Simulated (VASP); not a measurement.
# CdPd (P4/mmm) in VASP: notebook, part 2 of 2

VASP 6.6.1. Earlier steps stand in the parts before.

## 3. Electric field gradients, PBEsol (17.64 Å³/atom)

This run uses another cell than the first one, of 17.64 Å³/atom.

File INCAR:

```
SYSTEM = CdPd
ALGO     = Normal         ! electronic algorithm
EDIFF    = 1E-8           ! SCF threshold, eV
ENCUT    = 520            ! plane-wave cutoff, eV
GGA      = PS             ! functional
ISIF     = 2              ! what is computed and relaxed
ISMEAR   = -1             ! smearing method
LASPH    = .TRUE.         ! aspherical terms in the spheres
LCHARG   = .FALSE.        ! write CHGCAR
LEFG     = .TRUE.       
LREAL    = .FALSE.        ! projectors in reciprocal space
LWAVE    = .FALSE.        ! write WAVECAR
NBANDS   = 18             ! bands
NELM     = 100            ! most SCF steps
PREC     = Accurate       ! precision mode
SIGMA    = 0.05           ! smearing width, eV
```

File KPOINTS:

```
k-points
0
G
  11 11 9
  0 0 0
```

File POSCAR:

```
CdPd
1.0
    3.0869797812      0.0000000000      0.0000000000
    0.0000000000      3.0869797812      0.0000000000
    0.0000000000      0.0000000000      3.7022141582
Cd Pd
1 1
Direct
    0.0000000000      0.0000000000      0.0000000000
    0.5000000000      0.5000000000      0.5000000000
```

Potentials or basis: VASP PAW PBE potentials, release 64 (Cd, Pd).

Launch:

```
> cat potpaw_PBE.64/Cd/POTCAR potpaw_PBE.64/Pd/POTCAR > POTCAR
> mpirun -np 1 vasp_std > vasp.out
```

OUTCAR:

```text
SYSTEM = CdPd
   EDIFF = 1E-8
   ENCUT = 520
   GGA = PS
   ISIF = 2
   ISMEAR = -1
   LASPH = .TRUE.
   LREAL = .FALSE.
   NELM = 100
   PREC = Accurate

 ion  position               nearest neighbor table
   1  0.000  0.000  0.000-   2 2.86   2 2.86   2 2.86   2 2.86   2 2.86   2 2.86   2 2.86   2 2.86

   2  0.500  0.500  0.500-   1 2.86   1 2.86   1 2.86   1 2.86   1 2.86   1 2.86   1 2.86   1 2.86

  LATTYP: Found a simple tetragonal cell.
 ALAT       =     3.0869797812
 C/A-ratio  =     1.1992997754

  Lattice vectors:

 A1 = (   3.0869797812,   0.0000000000,   0.0000000000)
[... 718 lines left out ...]
  free  energy   TOTEN  =        -7.9434503430 eV

  energy  without entropy=       -7.9399187223  energy(sigma->0) =       -7.94168453

 Electric field gradients (V/A^2)
---------------------------------------------------------------------
 ion       V_xx      V_yy      V_zz      V_xy      V_xz      V_yz
---------------------------------------------------------------------
   1      15.342    15.342   -30.684    -0.000    -0.000    -0.000
   2     -11.261   -11.261    22.521     0.000     0.000    -0.000
---------------------------------------------------------------------

 Electric field gradients after diagonalization (V/A^2)
 (convention: |V_zz| > |V_xx| > |V_yy|)
----------------------------------------------------------------------
 ion       V_xx      V_yy      V_zz     asymmetry (V_yy - V_xx)/ V_zz
----------------------------------------------------------------------
   1      15.342    15.342   -30.684       0.000
   2     -11.261   -11.261    22.521       0.000
----------------------------------------------------------------------

           NMR quadrupolar parameters

 Cq : quadrupolar parameter    Cq=e*Q*V_zz/h
 eta: asymmetry parameters     (V_yy - V_xx)/ V_zz
 Q  : nuclear electric quadrupole moment in mb (millibarn)
----------------------------------------------------------------------
 ion       Cq(MHz)       eta       Q (mb)
----------------------------------------------------------------------
   1      -0.074       0.000       1.000
   2       0.054       0.000       1.000
----------------------------------------------------------------------
```

OSZICAR:

```text
N       E                     dE             d eps       ncg     rms          rms(c)
DAV:   1     0.144159065353E+03    0.14416E+03   -0.12112E+04  3916   0.123E+03
DAV:   2    -0.506575114626E+01   -0.14922E+03   -0.14165E+03  3906   0.298E+02
DAV:   3    -0.824445403555E+01   -0.31787E+01   -0.31699E+01  4372   0.502E+01
DAV:   4    -0.825762545652E+01   -0.13171E-01   -0.13170E-01  4188   0.285E+00
DAV:   5    -0.825778272409E+01   -0.15727E-03   -0.15727E-03  4142   0.356E-01    0.642E+00
DAV:   6    -0.798136069184E+01    0.27642E+00   -0.50168E-01  4350   0.988E+00    0.457E+00
DAV:   7    -0.794833590244E+01    0.33025E-01   -0.58742E-02  4086   0.248E+00    0.231E+00
DAV:   8    -0.794393936011E+01    0.43965E-02   -0.18422E-02  4102   0.154E+00    0.313E-01
DAV:   9    -0.794343954199E+01    0.49982E-03   -0.19858E-03  4008   0.396E-01    0.852E-02
DAV:  10    -0.794344666193E+01   -0.71199E-05   -0.78073E-05  4014   0.792E-02    0.237E-02
DAV:  11    -0.794345069045E+01   -0.40285E-05   -0.11546E-05  4286   0.354E-02    0.565E-03
DAV:  12    -0.794345039276E+01    0.29769E-06   -0.70790E-07  3940   0.638E-03    0.242E-03
DAV:  13    -0.794345036502E+01    0.27734E-07   -0.24533E-08  4298   0.146E-03    0.350E-04
DAV:  14    -0.794345035031E+01    0.14717E-07   -0.67849E-10  2038   0.258E-04    0.788E-05
DAV:  15    -0.794345034297E+01    0.73405E-08   -0.99915E-11  1964   0.897E-05
   1 F= -.79434503E+01 E0= -.79416845E+01  d E =-.353162E-02
```

stdout:

```text
POSCAR found type information on POSCAR CdPd
 POSCAR found :  2 types and       2 ions
 scaLAPACK will be used
 -----------------------------------------------------------------------------
|                                                                             |
|                                                                             |
|     You enforced a specific xc type in the INCAR file but a different       |
|     I HOPE YOU KNOW WHAT YOU ARE DOING!                                     |
|                                                                             |
 -----------------------------------------------------------------------------

 LDA part: xc-table for (Slater+PW92), standard interpolation
 POSCAR, INCAR and KPOINTS ok, starting setup
 FFT: planning ... GRIDC
 FFT: planning ... GRID_SOFT
 FFT: planning ... GRID
 WAVECAR not read
 entering main loop
ion   1

ion   2
```

Wall time 92 s (1 thread of Intel Xeon 8259CL, shared host); peak memory 0.19 GiB.

What came out:

* Free energy: -7.9435 eV
* Pressure: -7.2 GPa
* Band gap on the k mesh: zero (bands 11 and 12 overlap by 4.67 eV)
* Largest electric field gradient by atom: Cd -30.7; Pd +22.5 V/Å²

Electric field gradients, principal values (V/Å²):
```tsv
atom	least	middle	greatest (by size)
1 Cd	15.342	15.342	-30.684
2 Pd	-11.261	-11.261	22.521
```

Caveat: the cell stands under tension; without QUAD_EFG the Cq values of the log hold for a quadrupole moment of 1 mb, not for the nuclei; the PAW data sets were made with another functional, which shifts forces and pressure a little.
